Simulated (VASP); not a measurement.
# LaC2: cell size against the level of theory, part 3 of 4

How close do the usual functionals, with and without dispersion, come to the cell of LaC2? LASPH is on for some levels and off for others; the table marks which. The start is a cell from a database of measured crystal structures.

VASP 6.6.1, plane waves and PAW; the level of theory is named at each step.

Still holding for the runs below: This run has no spin polarisation. Its electron count is odd, so without a moment it is a metal by construction.

So far. Step 3 (Relaxation with PBEsol): It ends at 16.46 Å³/atom, -2.9 % from the start, with -0.04 GPa left. The conventional cell has a = 3.889 and c = 6.533 Å. Step 4 (Relaxation with r2SCAN): It ends at 17.07 Å³/atom, +0.7 % from the start, with 0.03 GPa left. The conventional cell has a = 3.948 and c = 6.573 Å.

**5. Relaxation with r2SCAN + rVV10**

This step: r2SCAN with rVV10; plane waves and PAW (La, C) (VASP 6.6.1).

LUSE_VDW switches on a nonlocal correlation term for dispersion.

INCAR reads:

```
SYSTEM = LaC2
PREC = Accurate
ENCUT = 560
EDIFF = 1E-06
NELM = 100
ISMEAR = -1
SIGMA = 0.05
LREAL = .FALSE.
ALGO = Normal
METAGGA = R2SCAN
LUSE_VDW = .TRUE.
IVDW_NL = 2
BPARAM = 11.95
CPARAM = 0.0093
LASPH = .TRUE.
NBANDS = 15
LORBIT = 11
LWAVE = .FALSE.
LCHARG = .FALSE.
KPAR = 4
IBRION = 2
NSW = 60
ISIF = 3
EDIFFG = -0.01
```

POSCAR reads:

```
LaC2
1.0
   -1.9670000000      1.9670000000      3.2860000000
    1.9670000000     -1.9670000000      3.2860000000
    1.9670000000      1.9670000000     -3.2860000000
La C
1 2
Direct
    0.0000000000      0.0000000000      0.0000000000
    0.4030000000      0.4030000000      0.0000000000
    0.5970000000      0.5970000000      0.0000000000
```

KPOINTS reads:

```
Automatic mesh
0
Gamma
10 10 10
0 0 0
```

PAW data sets: La and C (PBE family, release 64).

The run is started by

```bash
$ mpirun -np 4 vasp_std
```

Output:

```text
[banner, memory and clock lines left out]
running    4 mpi-ranks, on    1 nodes
[...]
|                                                                             |
|               ----> ADVICE to this user running VASP <----                  |
|                                                                             |
|     You have switched on vdW-DFT.                                           |
|     This routine was written and supplied by Jiri Klimes. We recommend      |
|     that you carefully read and cite the following publications:            |
|       J. Klimes, D.R. Bowler, A. Michelides                                 |
|          J. Phys.: Cond Matt. 22 022201 (2010)                              |
|       J. Klimes, D.R. Bowler, A. Michelides                                 |
|          Phys. Rev. B. 83, 195131 (2011)                                    |
|     and references therein.                                                 |
|                                                                             |

[...]
Total rVV10 correction in eV:      0.3328718    19.4988702
DAV:  16    -0.502941312689E+02   -0.25180E-06   -0.11742E-07  3084   0.578E-03
Total rVV10 correction in eV:      0.3328732    19.4988729
Total rVV10 correction in eV:      0.3328732    19.4988729
Total rVV10 correction in eV:      0.3328732    19.4988729
Total rVV10 correction in eV:      0.3328732    19.4988729
Total rVV10 correction in eV:      0.3328742    19.4988723
Total rVV10 correction in eV:      0.3328742    19.4988723
Total rVV10 correction in eV:      0.3328742    19.4988723
Total rVV10 correction in eV:      0.3328742    19.4988723
   1 F= -.50294131E+02 E0= -.50289435E+02  d E =-.502941E+02
[... from here on, the cycles between the ionic steps are left out ...]
   2 F= -.50026118E+02 E0= -.50021668E+02  d E =0.268014E+00
   3 F= -.50301494E+02 E0= -.50296838E+02  d E =-.736304E-02
   4 F= -.50301553E+02 E0= -.50296895E+02  d E =-.742171E-02
   5 F= -.50301553E+02 E0= -.50296895E+02  d E =-.742222E-02
   6 F= -.50302075E+02 E0= -.50297446E+02  d E =-.521396E-03
   7 F= -.50302095E+02 E0= -.50297461E+02  d E =-.541696E-03
   8 F= -.50302057E+02 E0= -.50297423E+02  d E =0.378512E-04
   9 F= -.50302097E+02 E0= -.50297462E+02  d E =-.203602E-05
[...]
reached required accuracy - stopping structural energy minimisation
```

Run time: 13 min. Hardware: 4 MPI ranks of Intel Xeon Platinum 8488C (Sapphire Rapids), shared host; peak memory 1.9 GiB; 51 min of CPU time.

Parts of OUTCAR (step 5):

```text
  Total        0.0132974      0.0132974     -0.0084987      0.0000000      0.0000000      0.0000000
  in kB        0.4195486      0.4195486     -0.2681423      0.0000000      0.0000000      0.0000000
  external PRESSURE =       0.1903183 kB  Pullay stress =       0.0000000 kB

 POSITION                                       TOTAL-FORCE (eV/Angst)
 -----------------------------------------------------------------------------------
      0.00000      0.00000     -0.00000        -0.000000     -0.000000      0.000000
      0.00000      0.00000      2.63688         0.000000      0.000000      0.003313
      0.00000      0.00000      3.92737        -0.000000     -0.000000     -0.003313
 -----------------------------------------------------------------------------------
    total drift:                                0.000000      0.000000      0.000000

  FREE ENERGIE OF THE ION-ELECTRON SYSTEM (eV)
  ---------------------------------------------------
  free  energy   TOTEN  =       -50.3020972193 eV

  energy  without entropy=      -50.2928275763  energy(sigma->0) =      -50.29746240

[... 2 parts as in an earlier step ...]

[... 2 further parts left out ...]
[key lines of the parts left out:]
E-fermi :   7.5027
```

The steps of the relaxation:

```
step  energy less that of the first step (eV)  largest force (eV/Å)  pressure (GPa)  volume (Å³)
   1                                   0.0000                1.0251            1.02        50.86
   2                                   0.2680                4.5739           -7.64        51.65
   3                                  -0.0074                0.0423           -0.47        50.96
   4                                  -0.0074                0.0355           -0.36        50.95
   5                                  -0.0074                0.0526           -0.34        50.95
   6                                  -0.0079                0.0062            0.15        50.73
   7                                  -0.0080                0.0147            0.06        50.77
   8                                  -0.0079                0.0743           -0.09        50.80
   9                                  -0.0080                0.0033            0.02        50.78
```

```
conventional cell, symmetrised  before  after  change
                         a (Å)   3.934  3.933  -0.0 %
                         b (Å)   3.934  3.933  -0.0 %
                         c (Å)   6.572  6.564  -0.1 %
              volume (Å³/atom)   16.95  16.93  -0.1 %
```

Final coordinates:

```xyz
3
Lattice="-1.9667 1.9667 3.2821 1.9667 -1.9667 3.2821 1.9667 1.9667 -3.2821" Properties=species:S:1:pos:R:3 pbc="T T T"
La    0.0000    0.0000    0.0000
C     0.0000    0.0000    2.6369
C     0.0000    0.0000    3.9274
```

It ends at 16.93 Å³/atom, -0.1 % from the start, with 0.02 GPa left. The conventional cell has a = 3.933 and c = 6.564 Å. Against plain r2SCAN, the dispersion term moves a by -0.4 % and c by -0.1 %.

**6. Relaxation with vdW-DF-cx**

This step: vdW-DF-cx; plane waves and PAW (La, C) (VASP 6.6.1).

vdW-DF-cx takes its exchange from the same plasmon model as its correlation.

INCAR: that of step 5 with these lines changed.

```diff
@@ -9,7 +9,5 @@
 ALGO = Normal
-METAGGA = R2SCAN
+GGA = CX
+AGGAC = 0
 LUSE_VDW = .TRUE.
-IVDW_NL = 2
-BPARAM = 11.95
-CPARAM = 0.0093
 LASPH = .TRUE.
```

POSCAR is that of step 5.

KPOINTS is that of step 5.

The run is started by

```bash
$ mpirun -np 4 vasp_std
```

Output:

```text
[banner, memory and clock lines left out]
running    4 mpi-ranks, on    1 nodes
[...]
[... a notice as in an earlier step ...]

 [... a notice as in an earlier step ...]

 LDA part: xc-table for (Slater+PW92), standard interpolation
 POSCAR, INCAR and KPOINTS ok, starting setup
[...]
entering main loop
       N       E                     dE             d eps       ncg     rms          rms(c)
DAV:   1     0.168353461672E+03    0.16835E+03   -0.75353E+03  3124   0.180E+03
DAV:   2     0.461227967985E+01   -0.16374E+03   -0.15595E+03  4304   0.258E+02
DAV:   3    -0.212869275466E+02   -0.25899E+02   -0.24765E+02  5138   0.131E+02
DAV:   4    -0.224188015049E+02   -0.11319E+01   -0.11293E+01  4856   0.280E+01
[...]
DAV:  11    -0.199027244482E+02   -0.66840E-04   -0.29327E-04  5187   0.149E-01    0.267E-02
DAV:  12    -0.199027241554E+02    0.29275E-06   -0.52089E-05  5403   0.816E-02    0.647E-03
DAV:  13    -0.199027245722E+02   -0.41677E-06   -0.80670E-06  4834   0.322E-02
   1 F= -.19902725E+02 E0= -.19897738E+02  d E =-.199027E+02
[... from here on, the cycles between the ionic steps are left out ...]
   2 F= -.19411928E+02 E0= -.19407396E+02  d E =0.490796E+00
   3 F= -.19922005E+02 E0= -.19917084E+02  d E =-.192804E-01
   4 F= -.19922278E+02 E0= -.19917348E+02  d E =-.195537E-01
   5 F= -.19922285E+02 E0= -.19917353E+02  d E =-.195605E-01
   6 F= -.19928922E+02 E0= -.19924121E+02  d E =-.663691E-02
   7 F= -.19929428E+02 E0= -.19924600E+02  d E =-.714322E-02
   8 F= -.19929425E+02 E0= -.19924595E+02  d E =-.714017E-02
   9 F= -.19929550E+02 E0= -.19924725E+02  d E =-.125206E-03
  10 F= -.19929551E+02 E0= -.19924725E+02  d E =-.125453E-03
  11 F= -.19929412E+02 E0= -.19924585E+02  d E =0.138722E-03
  12 F= -.19929560E+02 E0= -.19924734E+02  d E =-.937634E-05
[...]
reached required accuracy - stopping structural energy minimisation
```

The job ended after 8.9 min (4 MPI ranks; peak memory 2.2 GiB; 36 min of CPU time).

OUTCAR, selected parts (step 6):

```text
  Total       -0.0028364     -0.0028364     -0.0016179      0.0000000      0.0000000      0.0000000
  in kB       -0.0913529     -0.0913529     -0.0521088      0.0000000      0.0000000      0.0000000
  external PRESSURE =      -0.0782715 kB  Pullay stress =       0.0000000 kB

 POSITION                                       TOTAL-FORCE (eV/Angst)
 -----------------------------------------------------------------------------------
      0.00000      0.00000      0.00000        -0.000000     -0.000000      0.000000
      0.00000      0.00000      2.62557         0.000000      0.000000     -0.005685
      0.00000      0.00000      3.92484        -0.000000     -0.000000      0.005685
 -----------------------------------------------------------------------------------
    total drift:                               -0.000000     -0.000000     -0.000000

  FREE ENERGIE OF THE ION-ELECTRON SYSTEM (eV)
  ---------------------------------------------------
  free  energy   TOTEN  =       -19.9295600868 eV

  energy  without entropy=      -19.9199083712  energy(sigma->0) =      -19.92473423

[... 2 parts as in an earlier step ...]

[... 2 further parts left out ...]
[key lines of the parts left out:]
E-fermi :   7.4243
```

It ends at 16.58 Å³/atom, -2.2 % from the start, with -0.01 GPa left. The conventional cell has a = 3.897 and c = 6.550 Å.

**7. Relaxation with r2SCAN + D4**

This step: r2SCAN with D4; plane waves and PAW (La, C) (VASP 6.6.1).

A dispersion term adds the long-range attraction that semilocal functionals lack. D4 lets the coefficients depend on atomic charges too.

INCAR: that of step 6 with these lines changed.

```diff
@@ -9,5 +9,8 @@
 ALGO = Normal
-GGA = CX
-AGGAC = 0
-LUSE_VDW = .TRUE.
+METAGGA = R2SCAN
+IVDW = 13
+VDW_S6 = 1
+VDW_S8 = 0.6018749
+VDW_A1 = 0.51559235
+VDW_A2 = 5.77342911
 LASPH = .TRUE.
```

POSCAR is that of step 6.

KPOINTS is that of step 6.

The run is started by

```bash
$ mpirun -np 4 vasp_std
```

Output:

```text
[... set-up lines as in an earlier step ...]
 entering main loop
       N       E                     dE             d eps       ncg     rms          rms(c)
[... 34 cycles as in an earlier step ...]
   1 F= -.50879184E+02 E0= -.50874497E+02  d E =-.508792E+02
[... from here on, the cycles between the ionic steps are left out ...]
   2 F= -.50642509E+02 E0= -.50638049E+02  d E =0.236675E+00
   3 F= -.50885757E+02 E0= -.50881094E+02  d E =-.657231E-02
   4 F= -.50885803E+02 E0= -.50881140E+02  d E =-.661892E-02
   5 F= -.50885803E+02 E0= -.50881140E+02  d E =-.661915E-02
   6 F= -.50886414E+02 E0= -.50881780E+02  d E =-.610849E-03
   7 F= -.50886436E+02 E0= -.50881796E+02  d E =-.632451E-03
   8 F= -.50886436E+02 E0= -.50881797E+02  d E =-.632553E-03
   9 F= -.50886482E+02 E0= -.50881844E+02  d E =-.678173E-03
  10 F= -.50886489E+02 E0= -.50881850E+02  d E =-.685654E-03
  11 F= -.50886421E+02 E0= -.50881780E+02  d E =0.680203E-04
  12 F= -.50886494E+02 E0= -.50881855E+02  d E =-.515275E-05
[...]
reached required accuracy - stopping structural energy minimisation
```

Elapsed: 11 min, on 4 MPI ranks; peak memory 1.2 GiB.

From OUTCAR (step 7):

```text
  Edisp (eV):   -0.25196

  Total       0.01895     0.01895    -0.00035     0.00000     0.00000     0.00000
  in kB       0.59827     0.59827    -0.01110     0.00000     0.00000     0.00000
  external pressure =        0.40 kB  Pullay stress =        0.00 kB

 POSITION                                       TOTAL-FORCE (eV/Angst)
 -----------------------------------------------------------------------------------
      0.00000      0.00000     -0.00000         0.000000      0.000000     -0.000000
      0.00000      0.00000      2.63487        -0.000000     -0.000000      0.009928
      0.00000      0.00000      3.92443        -0.000000     -0.000000     -0.009928
 -----------------------------------------------------------------------------------
    total drift:                                0.000000      0.000000      0.000000

  FREE ENERGIE OF THE ION-ELECTRON SYSTEM (eV)
  ---------------------------------------------------
  free  energy   TOTEN  =       -50.8864942839 eV

  energy  without entropy=      -50.8772156179  energy(sigma->0) =      -50.88185495

[... 2 parts as in an earlier step ...]

[... 2 further parts left out ...]
[key lines of the parts left out:]
E-fermi :   7.5361
```

Dispersion corrections of this kind ignore metallic screening and tend to overbind metals.

It ends at 16.92 Å³/atom, -0.2 % from the start, with 0.04 GPa left. The conventional cell has a = 3.934 and c = 6.559 Å. Against plain r2SCAN, the dispersion term moves a by -0.3 % and c by -0.2 %.

**8. Starting orbitals for the hybrid**

This step: LDA; plane waves and PAW (La, C) (VASP 6.6.1).

A hybrid converges badly from random orbitals, so a cheap semilocal run writes a WAVECAR on the same mesh first.

INCAR reads:

```
SYSTEM = LaC2
PREC = Accurate
ENCUT = 560
EDIFF = 1E-05
NELM = 100
ISMEAR = -1
SIGMA = 0.05
LREAL = .FALSE.
ALGO = Normal
GGA = CA
NBANDS = 15
LORBIT = 11
LWAVE = .TRUE.
LCHARG = .FALSE.
KPAR = 4
```

POSCAR is that of step 7.

KPOINTS reads:

```
Automatic mesh
0
Gamma
5 5 5
0 0 0
```

The run is started by

```bash
$ mpirun -np 4 vasp_std
```

Output:

```text
[banner, memory and clock lines left out]
running    4 mpi-ranks, on    1 nodes
 distrk:  each k-point on    1 cores,    4 groups
 distr:  one band on    1 cores,    1 groups

 POSCAR found type information on POSCAR LaC
 POSCAR found :  2 types and       3 ions
 [... a notice as in an earlier step ...]

 LDA part: xc-table for (Slater(with rela. corr.)+CA(PZ))
 , standard interpolation
 POSCAR, INCAR and KPOINTS ok, starting setup
 FFT: planning ... GRIDC
 FFT: planning ... GRID_SOFT
 FFT: planning ... GRID
 WAVECAR not read
 entering main loop
       N       E                     dE             d eps       ncg     rms          rms(c)
DAV:   1     0.163253679880E+03    0.16325E+03   -0.75161E+03   548   0.180E+03
DAV:   2    -0.141280241059E+01   -0.16467E+03   -0.15841E+03   769   0.259E+02
DAV:   3    -0.277333859948E+02   -0.26321E+02   -0.25380E+02   938   0.130E+02
DAV:   4    -0.288737339035E+02   -0.11403E+01   -0.11324E+01   852   0.276E+01
DAV:   5    -0.289654773084E+02   -0.91743E-01   -0.91728E-01   881   0.669E+00    0.834E+00
DAV:   6    -0.262480793209E+02    0.27174E+01   -0.10977E+01   848   0.192E+01    0.374E+00
DAV:   7    -0.261852704029E+02    0.62809E-01   -0.11949E+00   818   0.685E+00    0.198E+00
DAV:   8    -0.261657116596E+02    0.19559E-01   -0.24012E-01   962   0.450E+00    0.475E-01
DAV:   9    -0.261593414862E+02    0.63702E-02   -0.35485E-02   931   0.144E+00    0.143E-01
DAV:  10    -0.261592703990E+02    0.71087E-04   -0.31009E-03   870   0.500E-01    0.400E-02
DAV:  11    -0.261592863629E+02   -0.15964E-04   -0.17281E-04   832   0.919E-02    0.262E-02
DAV:  12    -0.261592899115E+02   -0.35486E-05   -0.56988E-05   877   0.761E-02
   1 F= -.26159290E+02 E0= -.26153444E+02  d E =-.116914E-01
 writing wavefunctions
```

The job ended after 6.2 s (4 MPI ranks; peak memory 0.72 GiB; 22 s of CPU time).

Parts of OUTCAR (step 8):

```text
   k-points           NKPTS =     18   k-points in BZ     NKDIM =     18   number of bands    NBANDS=     15

   NELECT =      19.0000    total number of electrons

 E-fermi :   7.1394

 k-point     1 :       0.0000    0.0000    0.0000
  band No.  band energies     occupation
    ...
      7       2.3334      2.00000
      8       3.7779      2.00000
      9       3.7779      2.00000
     10       6.9964      1.89167
     11       6.9964      1.89167
     12       7.5322      0.00077
     13       8.9517      0.00000
     14       9.5735      0.00000
     15       9.6385      0.00000

  Total       -1.4032907     -1.4032907     -0.5040058      0.0000000      0.0000000      0.0000000
  in kB      -44.2101481    -44.2101481    -15.8785121      0.0000000      0.0000000      0.0000000
  external PRESSURE =     -34.7662694 kB  Pullay stress =       0.0000000 kB

 POSITION                                       TOTAL-FORCE (eV/Angst)
 -----------------------------------------------------------------------------------
      0.00000      0.00000      0.00000         0.000000      0.000000     -0.000000
      0.00000      0.00000      2.64852         0.000000      0.000000     -0.954829
      0.00000      0.00000      3.92348        -0.000000     -0.000000      0.954829
 -----------------------------------------------------------------------------------
    total drift:                                0.000000     -0.000000      0.000000

  FREE ENERGIE OF THE ION-ELECTRON SYSTEM (eV)
  ---------------------------------------------------
  free  energy   TOTEN  =       -26.1592899115 eV

  energy  without entropy=      -26.1475984770  energy(sigma->0) =      -26.15344419

[... 5 parts as in an earlier step ...]

[... 11 further parts left out ...]
```

The k-mesh is coarse for a metal. At this level the cell is under a tension of 3.5 GPa, so at these settings it is away from equilibrium.

This step gave:

```
SCF cycles              : 12
irreducible k-points    : 18
free energy (TOTEN)     : -26.16 eV
energy at zero smearing : -26.15 eV
Fermi energy            : 7.139 eV
pressure                : -3.477 GPa
```

Force by atom:

```
atom  x (eV/Å)  y (eV/Å)  z (eV/Å)   size
 La1     0.000     0.000     0.000  0.000
  C2     0.000     0.000    -0.955  0.955
  C3     0.000     0.000     0.955  0.955
```

(Part 3 of 4 ends here.)

[Lines on the potential files, build, host, timing and source positions are cut from VASP's logs without a mark.]

[Logs are printed without paths, hosts, clocks, repeated set-up lines and the standing remarks that a program may print on its own settings, such as how far it seeks lower states.]

[Hosts, paths, dates, database ids (printed as entryN), source tags and the programs' standing remarks are cut or masked in the printed files.]

[A measured line is paired with the nearest computed mode of its activity, which favours agreement.]

[In band tables of VASP the shares of atoms and orbitals are scaled to a sum of 1 inside the atoms' spheres.]
